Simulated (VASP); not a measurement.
# FeAs (Westerveldite): cell size against the level of theory, part 3 of 4

Aim: relax FeAs (Westerveldite) at several levels and hold each cell against experiment. The start is a cell from a database of measured crystal structures.

VASP 6.6.1, plane waves and PAW; the level of theory is named at each step.

So far. Step 2 (Relaxation with LDA): It ends with a largest force of 0.008 eV/Å and a pressure of -0.07 GPa. The volume lies -8.8 % from that of the database's start, which holds the thermal and zero-point expansion of its experiment. LDA is known to overbind. The conventional cell has a = 5.225, b = 3.300 and c = 5.848 Å. The largest moment is 0.28 μB. Step 3 (Relaxation with PBEsol): It ends at 12.86 Å³/atom, -7.0 % from the start, with -0.01 GPa left.

The database entry behind the starting cell differs from later determinations by our own check (old inner coordinates), so it need not match the best structure at ambient conditions.

## Step 4: Relaxation with r2SCAN

This step: r2SCAN, spin-polarised from a ferromagnetic start; plane waves and PAW (Fe, As) (VASP 6.6.1).

r2SCAN adds the kinetic-energy density, costs more than a GGA and is run with LASPH.

Input file INCAR:

```
SYSTEM = FeAs
PREC = Accurate
ENCUT = 520
EDIFF = 1E-06
NELM = 100
ISMEAR = -1
SIGMA = 0.05
LREAL = .FALSE.
ALGO = Normal
METAGGA = R2SCAN
LASPH = .TRUE.
NBANDS = 45
ISPIN = 2
MAGMOM = 3 3 3 3 0 0 0 0
LMAXMIX = 4
LORBIT = 11
LWAVE = .FALSE.
LCHARG = .FALSE.
KPAR = 8
IBRION = 2
NSW = 60
ISIF = 3
EDIFFG = -0.01
```

Input file POSCAR:

```
FeAs
1.0
    5.4390000000      0.0000000000      0.0000000000
    0.0000000000      3.3730000000      0.0000000000
    0.0000000000      0.0000000000      6.0280000000
Fe As
4 4
Direct
    0.9900000000      0.7500000000      0.1900000000
    0.0100000000      0.2500000000      0.8100000000
    0.5100000000      0.2500000000      0.6900000000
    0.4900000000      0.7500000000      0.3100000000
    0.8000000000      0.7500000000      0.5800000000
    0.2000000000      0.2500000000      0.4200000000
    0.7000000000      0.2500000000      0.0800000000
    0.3000000000      0.7500000000      0.9200000000
```

Input file KPOINTS:

```
Automatic mesh
0
Gamma
4 6 3
0 0 0
```

Potentials, in the order of the species: Fe and As (PBE family, release 64).

On the command line:

```
$ mpirun -np 8 vasp_std
```

Output:

```text
[banner, memory and clock lines left out]
running    8 mpi-ranks, on    1 nodes
[...]
[... a notice as in an earlier step ...]

 [... a notice as in an earlier step ...]

 LDA part: xc-table for (None), standard interpolation
 POSCAR, INCAR and KPOINTS ok, starting setup
[...]
entering main loop
       N       E                     dE             d eps       ncg     rms          rms(c)
DAV:   1     0.354451026961E+03    0.35445E+03   -0.21889E+04  4320   0.130E+03
DAV:   2    -0.860669046189E+02   -0.44052E+03   -0.41115E+03  4335   0.318E+02
DAV:   3    -0.126082968304E+03   -0.40016E+02   -0.36531E+02  4996   0.111E+02
DAV:   4    -0.127617340200E+03   -0.15344E+01   -0.15121E+01  5260   0.208E+01
[...]
DAV:  17    -0.116589575891E+03   -0.12281E-04   -0.48415E-05  5938   0.388E-02    0.649E-03
DAV:  18    -0.116589579797E+03   -0.39061E-05   -0.81277E-06  3700   0.170E-02    0.385E-03
DAV:  19    -0.116589580225E+03   -0.42797E-06   -0.83980E-07  2477   0.655E-03
[...]
6 F= -.11668480E+03 E0= -.11666673E+03  d E =-.107205E-01  mag=     8.0321
   7 F= -.11668711E+03 E0= -.11666904E+03  d E =-.231598E-02  mag=     8.0475
   8 F= -.11668907E+03 E0= -.11667060E+03  d E =-.426897E-02  mag=     8.0966
   9 F= -.11668929E+03 E0= -.11667097E+03  d E =-.449482E-02  mag=     8.0850
  10 F= -.11669017E+03 E0= -.11667210E+03  d E =-.879498E-03  mag=     8.0659
  11 F= -.11669026E+03 E0= -.11667214E+03  d E =-.968827E-03  mag=     8.0701
  12 F= -.11669026E+03 E0= -.11667213E+03  d E =-.965046E-03  mag=     8.0712
  13 F= -.11669062E+03 E0= -.11667246E+03  d E =-.368356E-03  mag=     8.0835
  14 F= -.11669079E+03 E0= -.11667255E+03  d E =-.537585E-03  mag=     8.1019
  15 F= -.11669080E+03 E0= -.11667256E+03  d E =-.542528E-03  mag=     8.0999
  16 F= -.11669076E+03 E0= -.11667256E+03  d E =-.501585E-03  mag=     8.0913
  17 F= -.11669080E+03 E0= -.11667257E+03  d E =-.541228E-03  mag=     8.0982
  18 F= -.11669080E+03 E0= -.11667257E+03  d E =-.543018E-03  mag=     8.0988
  19 F= -.11669084E+03 E0= -.11667269E+03  d E =-.399703E-04  mag=     8.0957
 trial-energy change:   -0.000040  1 .order   -0.000036   -0.000060   -0.000012
 step:   1.6847(harm=  1.8224)  dis= 0.00080  next Energy=  -116.690840 (dE=-0.409E-04)
 reached required accuracy - stopping structural energy minimisation
```

The job ended after 37 min (8 MPI ranks of AMD EPYC 7R43, shared host; peak memory 2.9 GiB).

Parts of OUTCAR (step 4):

```text
  Total       -0.0173218      0.0023052     -0.0151539      0.0000000      0.0000000      0.0000000
  in kB       -0.2437329      0.0324367     -0.2132285      0.0000000      0.0000000      0.0000000
  external PRESSURE =      -0.1415082 kB  Pullay stress =       0.0000000 kB

 POSITION                                       TOTAL-FORCE (eV/Angst)
 -----------------------------------------------------------------------------------
      5.55292      2.53789      1.12623        -0.003289     -0.000000      0.001217
      0.04487      0.84596      4.88496         0.003289      0.000000     -0.001217
      2.84376      0.84596      4.13182         0.003289      0.000000      0.001217
      2.75403      2.53789      1.87937        -0.003289     -0.000000     -0.001217
      4.51805      2.53789      3.48482         0.000070      0.000000     -0.000414
      1.07974      0.84596      2.52637        -0.000070     -0.000000      0.000414
      3.87863      0.84596      0.47922        -0.000070     -0.000000     -0.000414
      1.71916      2.53789      5.53197         0.000070      0.000000      0.000414
 -----------------------------------------------------------------------------------
    total drift:                                0.000000     -0.000000      0.000000

  FREE ENERGIE OF THE ION-ELECTRON SYSTEM (eV)
  ---------------------------------------------------
  free  energy   TOTEN  =      -116.6908391455 eV

  energy  without entropy=     -116.6545406807  energy(sigma->0) =     -116.67268991

 magnetization (x)
# of ion       s       p       d       tot
------------------------------------------
    1        0.023   0.002   2.207   2.233
    2        0.023   0.002   2.207   2.233
    3        0.023   0.002   2.207   2.233
    4        0.023   0.002   2.207   2.233
    5        0.018  -0.123  -0.008  -0.112
    6        0.018  -0.123  -0.008  -0.112
    7        0.018  -0.123  -0.008  -0.112
    8        0.018  -0.123  -0.008  -0.112
--------------------------------------------------
tot          0.165  -0.483   8.799   8.481

[... 2 parts as in an earlier step ...]

[... 2 further parts left out ...]
[key lines of the parts left out:]
E-fermi :   7.1144
```

Step by step:

```
step  energy less that of the first step (eV)  largest force (eV/Å)  pressure (GPa)  volume (Å³)
   1                                   0.0000                0.4221            4.56       110.59
   2                                  -0.0647                0.1335           -2.64       116.99
   3                                  -0.0845                0.1230           -0.67       114.83
   4                                  -0.0845                0.1286           -0.58       114.74
   5                                  -0.0933                0.0701           -0.17       114.21
   6                                  -0.0952                0.0956            0.14       113.85
   7                                  -0.0975                0.0791           -0.05       113.96
   8                                  -0.0995                0.0464           -0.49       114.29
   9                                  -0.0997                0.0497           -0.38       114.21
  10                                  -0.1006                0.0341            0.24       113.62
  11                                  -0.1007                0.0327            0.12       113.75
  12                                  -0.1007                0.0325            0.11       113.79
  13                                  -0.1010                0.0206            0.03       113.83
  14                                  -0.1012                0.0109           -0.08       113.90
  15                                  -0.1012                0.0116           -0.06       113.89
  16                                  -0.1012                0.0124            0.01       113.86
  17                                  -0.1012                0.0107           -0.08       113.89
  18                                  -0.1012                0.0103           -0.01       113.89
  19                                  -0.1013                0.0035           -0.01       113.86
```

```
conventional cell, symmetrised  before  after  change
                         a (Å)   5.439  5.598  +2.9 %
                         b (Å)   3.373  3.384  +0.3 %
                         c (Å)   6.028  6.011  -0.3 %
              volume (Å³/atom)   13.82  14.23  +3.0 %
```

The atoms that moved most (Å, as changes of fractional coordinates times the final cell):

```
atom      dx     dy      dz  length
 As8   0.040  0.000   0.002   0.040
 As6  -0.040  0.000   0.002   0.040
 As7  -0.040  0.000  -0.002   0.040
 As5   0.040  0.000  -0.002   0.040
 Fe4   0.011  0.000   0.016   0.019
 Fe1   0.011  0.000  -0.016   0.019
 Fe3  -0.011  0.000  -0.016   0.019
 Fe2  -0.011  0.000   0.016   0.019
```

The relaxed structure:

```xyz
8
Lattice="5.5978 0.0000 0.0000 0.0000 3.3839 0.0000 0.0000 0.0000 6.0112" Properties=species:S:1:pos:R:3 pbc="T T T"
Fe    5.5529    2.5379    1.1262
Fe    0.0449    0.8460    4.8850
Fe    2.8438    0.8460    4.1318
Fe    2.7540    2.5379    1.8794
As    4.5180    2.5379    3.4848
As    1.0797    0.8460    2.5264
As    3.8786    0.8460    0.4792
As    1.7192    2.5379    5.5320
```

It ends at 14.23 Å³/atom, +3.0 % from the start, with -0.01 GPa left. The conventional cell has a = 5.598, b = 3.384 and c = 6.011 Å. The largest moment is 2.23 μB.

## Step 5: Relaxation with r2SCAN + rVV10

This step: r2SCAN with rVV10, spin-polarised from a ferromagnetic start; plane waves and PAW (Fe, As) (VASP 6.6.1).

LUSE_VDW switches on a nonlocal correlation term for dispersion.

INCAR, as its differences from that of step 4:

```diff
@@ -10,2 +10,6 @@
 METAGGA = R2SCAN
+LUSE_VDW = .TRUE.
+IVDW_NL = 2
+BPARAM = 11.95
+CPARAM = 0.0093
 LASPH = .TRUE.
```

POSCAR is that of step 4.

KPOINTS is that of step 4.

On the command line:

```
$ mpirun -np 8 vasp_std
```

Output:

```text
[banner, memory and clock lines left out]
running    8 mpi-ranks, on    1 nodes
[...]
[... a notice as in an earlier step ...]

|                                                                             |
|               ----> ADVICE to this user running VASP <----                  |
|                                                                             |
|     You have switched on vdW-DFT.                                           |
|     This routine was written and supplied by Jiri Klimes. We recommend      |
|     that you carefully read and cite the following publications:            |
|       J. Klimes, D.R. Bowler, A. Michelides                                 |
|          J. Phys.: Cond Matt. 22 022201 (2010)                              |
|       J. Klimes, D.R. Bowler, A. Michelides                                 |
|          Phys. Rev. B. 83, 195131 (2011)                                    |
|     and references therein.                                                 |
|                                                                             |

 [... a notice as in an earlier step ...]

 LDA part: xc-table for (None), standard interpolation
 POSCAR, INCAR and KPOINTS ok, starting setup
[...]
entering main loop
       N       E                     dE             d eps       ncg     rms          rms(c)
Total rVV10 correction in eV:      1.0600079    67.5714060
Total rVV10 correction in eV:      1.0600079    67.5714060
Total rVV10 correction in eV:      1.0600079    67.5714060
Total rVV10 correction in eV:      1.0600079    67.5714060
Total rVV10 correction in eV:      1.0600079    67.5714060
Total rVV10 correction in eV:      1.0600079    67.5714060
Total rVV10 correction in eV:      1.0600079    67.5714060
Total rVV10 correction in eV:      1.0600079    67.5714060
DAV:   1     0.355289065202E+03    0.35529E+03   -0.21877E+04  4320   0.130E+03
DAV:   2    -0.852627171515E+02   -0.44055E+03   -0.41118E+03  4335   0.318E+02
DAV:   3    -0.125262378322E+03   -0.40000E+02   -0.36517E+02  4991   0.111E+02
DAV:   4    -0.126796969876E+03   -0.15346E+01   -0.15122E+01  5289   0.208E+01
DAV:   5    -0.126828412990E+03   -0.31443E-01   -0.31407E-01  5119   0.267E+00    0.291E+01
Total rVV10 correction in eV:      0.9760296    67.5714052
Total rVV10 correction in eV:      0.9760296    67.5714052
Total rVV10 correction in eV:      0.9760296    67.5714052
Total rVV10 correction in eV:      0.9760296    67.5714052
Total rVV10 correction in eV:      0.9760296    67.5714052
Total rVV10 correction in eV:      0.9760296    67.5714052
Total rVV10 correction in eV:      0.9760296    67.5714052
Total rVV10 correction in eV:      0.9760296    67.5714052
DAV:   6    -0.127925643097E+03   -0.10972E+01   -0.78054E+01  5403   0.117E+02    0.406E+01
[...]
Total rVV10 correction in eV:      1.0184199    67.5714067
Total rVV10 correction in eV:      1.0184199    67.5714067
Total rVV10 correction in eV:      1.0184199    67.5714067
Total rVV10 correction in eV:      1.0184199    67.5714067
Total rVV10 correction in eV:      1.0184199    67.5714067
Total rVV10 correction in eV:      1.0184199    67.5714067
Total rVV10 correction in eV:      1.0184199    67.5714067
Total rVV10 correction in eV:      1.0184199    67.5714067
DAV:   2    -0.115668042013E+03   -0.26874E-02   -0.93454E-03  6479   0.801E-01    0.240E-01
Total rVV10 correction in eV:      1.0181624    67.5714067
Total rVV10 correction in eV:      1.0181624    67.5714067
Total rVV10 correction in eV:      1.0181624    67.5714067
Total rVV10 correction in eV:      1.0181624    67.5714067
Total rVV10 correction in eV:      1.0181624    67.5714067
Total rVV10 correction in eV:      1.0181624    67.5714067
Total rVV10 correction in eV:      1.0181624    67.5714067
Total rVV10 correction in eV:      1.0181624    67.5714067
DAV:   3    -0.115667956348E+03    0.85665E-04   -0.16361E-03  5540   0.566E-01    0.116E-01
Total rVV10 correction in eV:      1.0182902    67.5714067
Total rVV10 correction in eV:      1.0182902    67.5714067
Total rVV10 correction in eV:      1.0182902    67.5714067
Total rVV10 correction in eV:      1.0182902    67.5714067
Total rVV10 correction in eV:      1.0182902    67.5714067
Total rVV10 correction in eV:      1.0182902    67.5714067
Total rVV10 correction in eV:      1.0182902    67.5714067
Total rVV10 correction in eV:      1.0182902    67.5714067
DAV:   4    -0.115667926530E+03    0.29818E-04   -0.18359E-04  6448   0.133E-01    0.442E-02
Total rVV10 correction in eV:      1.0183863    67.5714067
Total rVV10 correction in eV:      1.0183863    67.5714067
Total rVV10 correction in eV:      1.0183863    67.5714067
Total rVV10 correction in eV:      1.0183863    67.5714067
Total rVV10 correction in eV:      1.0183863    67.5714067
Total rVV10 correction in eV:      1.0183863    67.5714067
Total rVV10 correction in eV:      1.0183863    67.5714067
Total rVV10 correction in eV:      1.0183863    67.5714067
DAV:   5    -0.115667920962E+03    0.55682E-05   -0.44948E-05  6180   0.447E-02    0.169E-02
 hard stop encountered!  aborting job ...
|                                                                             |
|           W    W    AA    RRRRR   N    N  II  N    N   GGGG   !!!           |
|           W    W   A  A   R    R  NN   N  II  NN   N  G    G  !!!           |
|           W    W  A    A  R    R  N N  N  II  N N  N  G       !!!           |
|           W WW W  AAAAAA  RRRRR   N  N N  II  N  N N  G  GGG   !            |
|           WW  WW  A    A  R   R   N   NN  II  N   NN  G    G                |
|           W    W  A    A  R    R  N    N  II  N    N   GGGG   !!!           |
|                                                                             |
|     The electronic self-consistency was not achieved in the given           |
|     number of steps (NELM). The forces and other quantities evaluated       |
|     might not be reliable so examine the results carefully. If you find     |
|     spurious results, we suggest increasing NELM, if you were close to      |
|     convergence or switching to a different ALGO or adjusting the           |
|     density mixing parameters otherwise.                                    |
|                                                                             |

 soft stop encountered!  aborting job ...
```

Wall time 49 min (8 MPI ranks).

The run was stopped at its time limit, by a STOPCAR file.

By then 11 ionic steps had been finished.

More ranks or a longer limit would be the way on, or going on from the last geometry.

## Step 6: Relaxation with optB88-vdW

This step: optB88-vdW, spin-polarised from a ferromagnetic start; plane waves and PAW (Fe, As) (VASP 6.6.1).

optB88-vdW pairs nonlocal correlation with a B88-type exchange refitted to the binding of molecular dimers.

INCAR, as its differences from that of step 5:

```diff
@@ -9,7 +9,7 @@
 ALGO = Normal
-METAGGA = R2SCAN
+GGA = BO
+AGGAC = 0
 LUSE_VDW = .TRUE.
-IVDW_NL = 2
-BPARAM = 11.95
-CPARAM = 0.0093
+PARAM1 = 0.1833333333
+PARAM2 = 0.22
 LASPH = .TRUE.
```

POSCAR is that of step 5.

KPOINTS is that of step 5.

On the command line:

```
$ mpirun -np 8 vasp_std
```

Output:

```text
[banner, memory and clock lines left out]
running    8 mpi-ranks, on    1 nodes
[...]
[... a notice as in an earlier step ...]

 [... a notice as in an earlier step ...]

 [... a notice as in an earlier step ...]

 LDA part: xc-table for (Slater+PW92), standard interpolation
 POSCAR, INCAR and KPOINTS ok, starting setup
[...]
entering main loop
       N       E                     dE             d eps       ncg     rms          rms(c)
DAV:   1     0.421757474732E+03    0.42176E+03   -0.21099E+04  4320   0.125E+03
DAV:   2    -0.113597594331E+01   -0.42289E+03   -0.39473E+03  4340   0.306E+02
DAV:   3    -0.381741581089E+02   -0.37038E+02   -0.33799E+02  5007   0.104E+02
DAV:   4    -0.395862114082E+02   -0.14121E+01   -0.13938E+01  5287   0.196E+01
[...]
DAV:  15    -0.363840288290E+02   -0.48867E-05   -0.12305E-05  6033   0.370E-02    0.161E-02
DAV:  16    -0.363840274884E+02    0.13406E-05   -0.26706E-06  3303   0.169E-02    0.735E-03
DAV:  17    -0.363840276492E+02   -0.16084E-06   -0.63559E-07  2485   0.876E-03
[...]
[... from here on, the cycles between the ionic steps are left out ...]
   2 F= -.36469848E+02 E0= -.36437634E+02  d E =-.858207E-01  mag=     2.2472
   3 F= -.36470077E+02 E0= -.36437886E+02  d E =-.860492E-01  mag=     2.2282
   4 F= -.36509738E+02 E0= -.36477865E+02  d E =-.396609E-01  mag=     2.1518
   5 F= -.36509760E+02 E0= -.36477888E+02  d E =-.396834E-01  mag=     2.1503
   6 F= -.36521841E+02 E0= -.36490137E+02  d E =-.120811E-01  mag=     2.1493
   7 F= -.36525570E+02 E0= -.36494053E+02  d E =-.158093E-01  mag=     2.1497
   8 F= -.36526455E+02 E0= -.36494958E+02  d E =-.885036E-03  mag=     2.0998
   9 F= -.36527605E+02 E0= -.36496122E+02  d E =-.203570E-02  mag=     2.1210
  10 F= -.36528465E+02 E0= -.36497281E+02  d E =-.859687E-03  mag=     2.1196
  11 F= -.36528591E+02 E0= -.36497588E+02  d E =-.985396E-03  mag=     2.1186
  12 F= -.36528665E+02 E0= -.36497866E+02  d E =-.744850E-04  mag=     2.1245
  13 F= -.36528666E+02 E0= -.36497865E+02  d E =-.748618E-04  mag=     2.1243
  14 F= -.36528760E+02 E0= -.36498127E+02  d E =-.941424E-04  mag=     2.1229
 trial-energy change:   -0.000094  1 .order   -0.000087   -0.000109   -0.000065
 step:   1.9484(harm=  3.0799)  dis= 0.00114  next Energy=   -36.528780 (dE=-0.114E-03)
 reached required accuracy - stopping structural energy minimisation
```

Wall time 26 min (8 MPI ranks); peak memory 5 GiB.

From OUTCAR (step 6):

```text
  Total        0.0313232     -0.0745866      0.0113657      0.0000000      0.0000000      0.0000000
  in kB        0.4617149     -1.0994325      0.1675340      0.0000000      0.0000000      0.0000000
  external PRESSURE =      -0.1567278 kB  Pullay stress =       0.0000000 kB

 POSITION                                       TOTAL-FORCE (eV/Angst)
 -----------------------------------------------------------------------------------
      0.00640      2.51667      1.21213         0.002273      0.000000      0.000681
      5.38277      0.83889      4.79844        -0.002273     -0.000000     -0.000681
      2.68819      0.83889      4.21741        -0.002273     -0.000000      0.000681
      2.70098      2.51667      1.79315         0.002273      0.000000     -0.000681
      4.30051      2.51667      3.47633         0.003460      0.000000     -0.004309
      1.08866      0.83889      2.53424        -0.003460     -0.000000      0.004309
      3.78324      0.83889      0.47105        -0.003460     -0.000000     -0.004309
      1.60592      2.51667      5.53952         0.003460      0.000000      0.004309
 -----------------------------------------------------------------------------------
    total drift:                               -0.000000     -0.000000     -0.000000

  FREE ENERGIE OF THE ION-ELECTRON SYSTEM (eV)
  ---------------------------------------------------
  free  energy   TOTEN  =       -36.5287597154 eV

  energy  without entropy=      -36.4674942925  energy(sigma->0) =      -36.49812700

 magnetization (x)
# of ion       s       p       d       tot
------------------------------------------
    1        0.005   0.002   0.564   0.572
    2        0.005   0.002   0.564   0.572
    3        0.005   0.002   0.564   0.572
    4        0.005   0.002   0.564   0.572
    5       -0.002  -0.025  -0.002  -0.029
    6       -0.002  -0.025  -0.002  -0.029
    7       -0.002  -0.025  -0.002  -0.029
    8       -0.002  -0.025  -0.002  -0.029
--------------------------------------------------
tot          0.013  -0.092   2.250   2.171

[... 2 parts as in an earlier step ...]

[... 2 further parts left out ...]
[key lines of the parts left out:]
E-fermi :   7.1392
```

It ends at 13.59 Å³/atom, -1.7 % from the start, with -0.02 GPa left. The conventional cell has a = 5.389, b = 3.356 and c = 6.011 Å. The largest moment is 0.57 μB.

[end of part 3 of 4]

[Lines on the potential files, build, host, timing and source positions are cut from VASP's logs without a mark.]

[Logs are printed without paths, hosts, clocks, repeated set-up lines and the standing remarks that a program may print on its own settings, such as how far it seeks lower states.]

[Hosts, paths, dates, database ids (printed as entryN), source tags and the programs' standing remarks are cut or masked in the printed files.]

[A measured line is paired with the nearest computed mode of its activity, which favours agreement.]

[In band tables of VASP the shares of atoms and orbitals are scaled to a sum of 1 inside the atoms' spheres.]
